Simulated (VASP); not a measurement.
# Sc2MnSe4 with PBEsol + U: from relaxation to properties, part 6 of 10

How well does PBEsol + U reproduce what experiment finds for Sc2MnSe4? The cell is relaxed first, and properties follow on it. The start is a computed cell from the Materials Project.

VASP 6.6.1; PBEsol, DFT+U (Mn d 4 eV), spin-polarised from a ferromagnetic start; plane waves and PAW (Sc_sv, Mn_pv, Se).

Still holding for the runs below: The magnetic state follows from one typed start and may not be the lowest. Experiment finds antiferromagnetic order in this phase (below 2.04 K, arxiv:2204.00677), so this ferromagnetic run describes another state.

So far, gap on the k-mesh (eV): 0.483 in steps 2, 3 and 4.

## 6. Density of states (PBEsol + U)

A density of states needs more k-points than a total energy; ISMEAR = -5 takes tetrahedra, and LORBIT projects the states on the PAW spheres. The mesh is finer than in the run before.

INCAR

```
SYSTEM = Sc2MnSe4
PREC = Accurate
ENCUT = 400
EDIFF = 1E-06
NELM = 100
ISMEAR = -5
SIGMA = 0.05
LREAL = .FALSE.
ALGO = Normal
GGA = PS
NBANDS = 104
ISPIN = 2
MAGMOM = 0.052 0.052 0.052 0.052 4.525 4.525 -0.002 -0.002 -0.002 -0.002 -0.002 -0.002 -0.002 -0.002
LDAU = .TRUE.
LDAUTYPE = 2
LDAUL = -1 2 -1
LDAUU = 0 4 0
LDAUJ = 0 0 0
LDAUPRINT = 1
LASPH = .TRUE.
LMAXMIX = 4
LORBIT = 11
LWAVE = .FALSE.
LCHARG = .FALSE.
KPAR = 8
NEDOS = 2001
```

POSCAR

```
Sc2MnSe4
1.0
    0.0000000000      5.5341542878      5.5341542878
    5.5341542878      0.0000000000      5.5341542878
    5.5341542878      5.5341542878      0.0000000000
Sc Mn Se
4 2 8
Direct
    0.1250000000      0.1250000000      0.1250000000
    0.6250000000      0.1250000000      0.1250000000
    0.1250000000      0.6250000000      0.1250000000
    0.1250000000      0.1250000000      0.6250000000
    0.5000000000      0.5000000000      0.5000000000
    0.7500000000      0.7500000000      0.7500000000
    0.3676324758      0.8971025627      0.3676324758
    0.8823675242      0.8823675242      0.3528974373
    0.3528974373      0.8823675242      0.8823675242
    0.8823675242      0.8823675242      0.8823675242
    0.8971025627      0.3676324758      0.3676324758
    0.3676324758      0.3676324758      0.3676324758
    0.3676324758      0.3676324758      0.8971025627
    0.8823675242      0.3528974373      0.8823675242
```

KPOINTS

```
Automatic mesh
0
Gamma
5 5 5
0 0 0
```

The projector-augmented-wave data sets are Sc_sv, Mn_pv and Se (PBE family, release 64).

Command:

```sh
$ mpirun -np 8 vasp_std
```

Log:

```text
[... set-up lines as in an earlier step ...]
 entering main loop
       N       E                     dE             d eps       ncg     rms          rms(c)
DAV:   1     0.135756939617E+04    0.13576E+04   -0.44174E+04  4440   0.899E+02
DAV:   2     0.491548498495E+02   -0.13084E+04   -0.12337E+04  4160   0.324E+02
DAV:   3    -0.897805887429E+02   -0.13894E+03   -0.13124E+03  5584   0.115E+02
DAV:   4    -0.100260467653E+03   -0.10480E+02   -0.10396E+02  6632   0.352E+01
DAV:   5    -0.100440806180E+03   -0.18034E+00   -0.18008E+00  6416   0.561E+00    0.216E+01
DAV:   6    -0.916342118921E+02    0.88066E+01   -0.23153E+01  6096   0.292E+01    0.177E+01
DAV:   7    -0.920846130186E+02   -0.45040E+00   -0.54311E+00  5712   0.847E+00    0.108E+01
DAV:   8    -0.922599620976E+02   -0.17535E+00   -0.37715E-01  5840   0.241E+00    0.471E+00
DAV:   9    -0.922174414654E+02    0.42521E-01   -0.83546E-02  5272   0.106E+00    0.122E+00
DAV:  10    -0.922219122779E+02   -0.44708E-02   -0.21012E-02  5864   0.663E-01    0.388E-01
DAV:  11    -0.922223454067E+02   -0.43313E-03   -0.18386E-03  5688   0.197E-01    0.222E-01
DAV:  12    -0.922227537971E+02   -0.40839E-03   -0.70244E-04  5512   0.892E-02    0.114E-01
DAV:  13    -0.922229414508E+02   -0.18765E-03   -0.15830E-04  5400   0.453E-02    0.360E-02
DAV:  14    -0.922229762779E+02   -0.34827E-04   -0.24541E-05  5072   0.209E-02    0.226E-02
DAV:  15    -0.922229913074E+02   -0.15030E-04   -0.97254E-06  4312   0.103E-02    0.983E-03
DAV:  16    -0.922229938909E+02   -0.25835E-05   -0.16016E-06  4368   0.457E-03    0.376E-03
DAV:  17    -0.922229946299E+02   -0.73902E-06   -0.43815E-07  3256   0.287E-03
   1 F= -.92222995E+02 E0= -.92222995E+02  d E =0.000000E+00  mag=    10.0000
```

Run time: 1.7 min. Hardware: 8 MPI ranks of Intel Xeon 6975P-C (Granite Rapids), shared host; peak memory 5.6 GiB.

OUTCAR, selected parts (step 6):

```text
   k-points           NKPTS =     10   k-points in BZ     NKDIM =     10   number of bands    NBANDS=    104

   NELECT =     118.0000    total number of electrons

atom =   5  type =  2  l = 2

 onsite density matrix

spin component  1

  0.9351 -0.0000  0.0000 -0.0000  0.0000
 -0.0000  0.9351  0.0000  0.0000  0.0000
  0.0000  0.0000  0.9323 -0.0000 -0.0000
 -0.0000  0.0000 -0.0000  0.9351  0.0000
  0.0000  0.0000 -0.0000  0.0000  0.9323

spin component  2

  0.0598  0.0000  0.0000 -0.0000 -0.0000
  0.0000  0.0598 -0.0000 -0.0000 -0.0000
  0.0000 -0.0000  0.0204 -0.0000  0.0000
 -0.0000 -0.0000 -0.0000  0.0598 -0.0000
 -0.0000 -0.0000  0.0000 -0.0000  0.0204

 occupancies and eigenvectors

  o =  0.0204  v =  0.0000  0.0000  0.0000  0.0000  0.0000  0.0000 -0.0000 -0.9736  0.0000  0.2285      0.0000  0.0000  0.0000  0.0000  0.0000  0.0000  0.0000  0.0000  0.0000  0.0000
  o =  0.0204  v =  0.0000  0.0000  0.0000  0.0000  0.0000  0.0000  0.0000  0.2285 -0.0000  0.9736      0.0000  0.0000  0.0000  0.0000  0.0000  0.0000  0.0000  0.0000  0.0000  0.0000
  o =  0.0598  v =  0.0000  0.0000  0.0000  0.0000  0.0000  1.0000  0.0000  0.0000  0.0000  0.0000      0.0000  0.0000  0.0000  0.0000  0.0000  0.0000  0.0000  0.0000  0.0000  0.0000
  o =  0.0598  v =  0.0000  0.0000  0.0000  0.0000  0.0000  0.0000  0.3072  0.0000  0.9516  0.0000      0.0000  0.0000  0.0000  0.0000  0.0000  0.0000  0.0000  0.0000  0.0000  0.0000
  o =  0.0598  v =  0.0000  0.0000  0.0000  0.0000  0.0000  0.0000 -0.9516 -0.0000  0.3072  0.0000      0.0000  0.0000  0.0000  0.0000  0.0000  0.0000  0.0000  0.0000  0.0000  0.0000
  o =  0.9323  v =  0.0000  0.0000  0.2540  0.0000 -0.9672  0.0000  0.0000  0.0000  0.0000  0.0000      0.0000  0.0000  0.0000  0.0000  0.0000  0.0000  0.0000  0.0000  0.0000  0.0000
  o =  0.9323  v =  0.0000 -0.0000  0.9672 -0.0000  0.2540  0.0000  0.0000  0.0000  0.0000  0.0000      0.0000  0.0000  0.0000  0.0000  0.0000  0.0000  0.0000  0.0000  0.0000  0.0000
  o =  0.9351  v =  0.0000 -0.4797  0.0000  0.8774 -0.0000  0.0000  0.0000  0.0000  0.0000  0.0000      0.0000  0.0000  0.0000  0.0000  0.0000  0.0000  0.0000  0.0000  0.0000  0.0000
  o =  0.9351  v =  0.0000 -0.8774 -0.0000 -0.4797 -0.0000  0.0000  0.0000  0.0000  0.0000  0.0000      0.0000  0.0000  0.0000  0.0000  0.0000  0.0000  0.0000  0.0000  0.0000  0.0000
  o =  0.9351  v =  1.0000  0.0000  0.0000  0.0000  0.0000  0.0000  0.0000  0.0000  0.0000  0.0000      0.0000  0.0000  0.0000  0.0000  0.0000  0.0000  0.0000  0.0000  0.0000  0.0000

atom =   6  type =  2  l = 2

 onsite density matrix

spin component  1

  0.9351 -0.0000  0.0000 -0.0000  0.0000
 -0.0000  0.9351  0.0000  0.0000  0.0000
  0.0000  0.0000  0.9323 -0.0000  0.0000
 -0.0000  0.0000 -0.0000  0.9351  0.0000
  0.0000  0.0000  0.0000  0.0000  0.9323

spin component  2

  0.0598 -0.0000 -0.0000 -0.0000 -0.0000
 -0.0000  0.0598 -0.0000 -0.0000 -0.0000
 -0.0000 -0.0000  0.0204  0.0000  0.0000
 -0.0000 -0.0000  0.0000  0.0598 -0.0000
 -0.0000 -0.0000  0.0000 -0.0000  0.0204

 occupancies and eigenvectors

  o =  0.0204  v =  0.0000  0.0000  0.0000  0.0000  0.0000  0.0000 -0.0000 -0.0269  0.0000  0.9996      0.0000  0.0000  0.0000  0.0000  0.0000  0.0000  0.0000  0.0000  0.0000  0.0000
  o =  0.0204  v =  0.0000  0.0000  0.0000  0.0000  0.0000  0.0000  0.0000 -0.9996  0.0000 -0.0269      0.0000  0.0000  0.0000  0.0000  0.0000  0.0000  0.0000  0.0000  0.0000  0.0000
  o =  0.0598  v =  0.0000  0.0000  0.0000  0.0000  0.0000  0.0000  1.0000  0.0000 -0.0090  0.0000      0.0000  0.0000  0.0000  0.0000  0.0000  0.0000  0.0000  0.0000  0.0000  0.0000
  o =  0.0598  v =  0.0000  0.0000  0.0000  0.0000  0.0000  0.0000 -0.0090 -0.0000 -1.0000  0.0000      0.0000  0.0000  0.0000  0.0000  0.0000  0.0000  0.0000  0.0000  0.0000  0.0000
  o =  0.0598  v =  0.0000  0.0000  0.0000  0.0000  0.0000  1.0000  0.0000  0.0000  0.0000  0.0000      0.0000  0.0000  0.0000  0.0000  0.0000  0.0000  0.0000  0.0000  0.0000  0.0000
  o =  0.9323  v =  0.0000  0.0000 -0.5460  0.0000  0.8378  0.0000  0.0000  0.0000  0.0000  0.0000      0.0000  0.0000  0.0000  0.0000  0.0000  0.0000  0.0000  0.0000  0.0000  0.0000
  o =  0.9323  v =  0.0000  0.0000 -0.8378  0.0000 -0.5460  0.0000  0.0000  0.0000  0.0000  0.0000      0.0000  0.0000  0.0000  0.0000  0.0000  0.0000  0.0000  0.0000  0.0000  0.0000
  o =  0.9351  v =  0.0000 -0.3994  0.0000  0.9168  0.0000  0.0000  0.0000  0.0000  0.0000  0.0000      0.0000  0.0000  0.0000  0.0000  0.0000  0.0000  0.0000  0.0000  0.0000  0.0000
  o =  0.9351  v =  0.0000 -0.9168 -0.0000 -0.3994  0.0000  0.0000  0.0000  0.0000  0.0000  0.0000      0.0000  0.0000  0.0000  0.0000  0.0000  0.0000  0.0000  0.0000  0.0000  0.0000
  o =  0.9351  v =  1.0000  0.0000  0.0000  0.0000  0.0000  0.0000  0.0000  0.0000  0.0000  0.0000      0.0000  0.0000  0.0000  0.0000  0.0000  0.0000  0.0000  0.0000  0.0000  0.0000

 E-fermi :   3.1520

 spin component 1
 k-point     1 :       0.0000    0.0000    0.0000
  band No.  band energies     occupation
    ...
     60       1.7496      1.00000
     61       1.7496      1.00000
     62       3.1328      1.00000
     63       3.1328      1.00000
     64       3.1328      1.00000
     65       3.6161      0.00000
     66       4.1054      0.00000
     67       4.1054      0.00000
     68       4.8989      0.00000
     69       4.8989      0.00000
    ...

 k-point     2 :       0.2000    0.0000    0.0000
  band No.  band energies     occupation
    ...
     60       1.7561      1.00000
     61       1.8839      1.00000
     62       2.3626      1.00000
     63       2.9923      1.00000
     64       2.9923      1.00000
     65       3.9635      0.00000
     66       4.3203      0.00000
     67       4.3203      0.00000
     68       4.9948      0.00000
     69       4.9948      0.00000
    ...

  Total       -0.0338980     -0.0338980     -0.0338980      0.0000000     -0.0000000      0.0000000
  in kB       -0.1602142     -0.1602142     -0.1602142      0.0000000     -0.0000000      0.0000000
  external PRESSURE =      -0.1602142 kB  Pullay stress =       0.0000000 kB

 POSITION                                       TOTAL-FORCE (eV/Angst)
 -----------------------------------------------------------------------------------
      1.38354      1.38354      1.38354        -0.000000      0.000000     -0.000000
      1.38354      4.15062      4.15062        -0.000000      0.000000     -0.000000
      4.15062      1.38354      4.15062        -0.000000      0.000000     -0.000000
      4.15062      4.15062      1.38354         0.000000      0.000000     -0.000000
      5.53415      5.53415      5.53415        -0.000000      0.000000     -0.000000
      8.30123      8.30123      8.30123         0.000000      0.000000     -0.000000
      6.99924      4.06907      6.99924        -0.002162      0.002162     -0.002162
      6.83615      6.83615      9.76632         0.002162      0.002162     -0.002162
      9.76632      6.83615      6.83615        -0.002162      0.002162      0.002162
      9.76632      9.76632      9.76632        -0.002162     -0.002162     -0.002162
      4.06907      6.99924      6.99924         0.002162     -0.002162     -0.002162
      4.06907      4.06907      4.06907         0.002162      0.002162      0.002162
      6.99924      6.99924      4.06907        -0.002162     -0.002162      0.002162
      6.83615      9.76632      6.83615         0.002162     -0.002162      0.002162
 -----------------------------------------------------------------------------------
    total drift:                                0.000000      0.000000      0.000000

  FREE ENERGIE OF THE ION-ELECTRON SYSTEM (eV)
  ---------------------------------------------------
  free  energy   TOTEN  =       -92.2229946299 eV

  energy  without entropy=      -92.2229946299  energy(sigma->0) =      -92.22299463

 magnetization (x)
# of ion       s       p       d       tot
------------------------------------------
    1        0.003   0.004   0.045   0.052
    2        0.003   0.004   0.045   0.052
    3        0.003   0.004   0.045   0.052
    4        0.003   0.004   0.045   0.052
    5        0.040   0.045   4.440   4.525
    6        0.040   0.045   4.440   4.525
    7        0.001  -0.008   0.005  -0.002
    8        0.001  -0.008   0.005  -0.002
    9        0.001  -0.008   0.005  -0.002
   10        0.001  -0.008   0.005  -0.002
   11        0.001  -0.008   0.005  -0.002
   12        0.001  -0.008   0.005  -0.002
   13        0.001  -0.008   0.005  -0.002
   14        0.001  -0.008   0.005  -0.002
--------------------------------------------------
tot          0.102   0.044   9.095   9.241

[... 7 parts as in an earlier step ...]

[... 14 further parts left out ...]
```

This step gave:

```yaml
irreducible_k_points: 10
free_energy_toten: -92.2230 eV
fermi_energy: 3.152 eV
pressure: -0.01602 GPa
gap_on_the_k_mesh: 0.4833 eV
least_direct_gap_on_the_k_mesh: 0.4833 eV
```

The density of states has structure finer than the step of the table below, so its rows give means over 0.5 eV, whole bins alone (the curve runs from -12.0 to 2.25 eV). Peaks (eV: height): total up -4.90: 26.9, -4.70: 19.4, -1.92: 12.6, -1.22: 12.7; total down -2.22: 15.3, -1.92: 13.5, 1.96: 14.4, 2.15: 11.7; Se p up -2.12: 4.82, -1.92: 5.04, -1.52: 3.79, -1.22: 5.78; Se p down -2.81: 3.90, -2.22: 6.65, -1.92: 5.73, -1.52: 3.06; Mn d up -5.30: 4.97, -4.90: 20.5, -4.70: 16.0.

States under -12.0 eV and over 2.3 eV are left out. The density of states by energy, zero at the valence-band top; means over each step; 7 of 17 lines; values in states/eV/cell:

```tsv
energy (eV)	total up	total down	Se p up	Se p down	Mn d up	Mn d down	Sc d up
-6.0	0	0	0	0	0	0	0
-5.5	1.93	0	0.325	0	1.02	0	0.0231
-5.0	14.7	0.291	1.24	0.0949	10.9	0.00103	0.0969
-4.5	6.49	1.92	0.919	0.657	3.41	0.0128	0.115
-4.0	2.70	5.70	0.822	2.01	0.233	0.0476	0.0994
-3.5	4.75	5.69	1.48	2.06	0.492	0.0553	0.206
-3.0	5.32	4.80	1.73	1.85	0.623	0.0672	0.236
-2.5	6.92	8.56	2.48	3.58	0.497	0.225	0.718
-2.0	10.3	10.9	4.08	4.66	0.471	0.184	1.33
-1.5	7.54	5.14	3.12	2.41	0.593	0.0977	0.744
-1.0	4.97	4.48	2.30	2.26	0.225	0.113	0.304
-0.5	2.20	0.542	1.09	0.286	0.113	0.0259	0.120
0.0	0.245	0	0.130	0	0.0148	0	0.00887
0.5	0.0298	0	8.2e-4	0	9.9e-5	0	0.0135
1.0	0.814	0.860	0.0344	0.0296	0.00434	0.0380	0.440
1.5	4.95	5.30	0.210	0.214	0.0154	0.337	3.09
2.0	6.53	8.68	0.294	0.190	0.0255	0.919	4.47
```

The gap on this mesh is 0.48 eV. In the top eV of the valence band the largest shares in the PAW spheres are Se p 50 %; in the lowest eV of the conduction band, Sc d 57 %. The rest lies in smaller channels or between the spheres.

[end of part 6 of 10]

[Lines on the potential files, build, host, timing and source positions are cut from VASP's logs without a mark.]

[Logs are printed without paths, hosts, clocks, repeated set-up lines and the standing remarks that a program may print on its own settings, such as how far it seeks lower states.]

[Hosts, paths, dates, database ids (printed as entryN), source tags and the programs' standing remarks are cut or masked in the printed files.]

[A measured line is paired with the nearest computed mode of its activity, which favours agreement.]

[In band tables of VASP the shares of atoms and orbitals are scaled to a sum of 1 inside the atoms' spheres.]
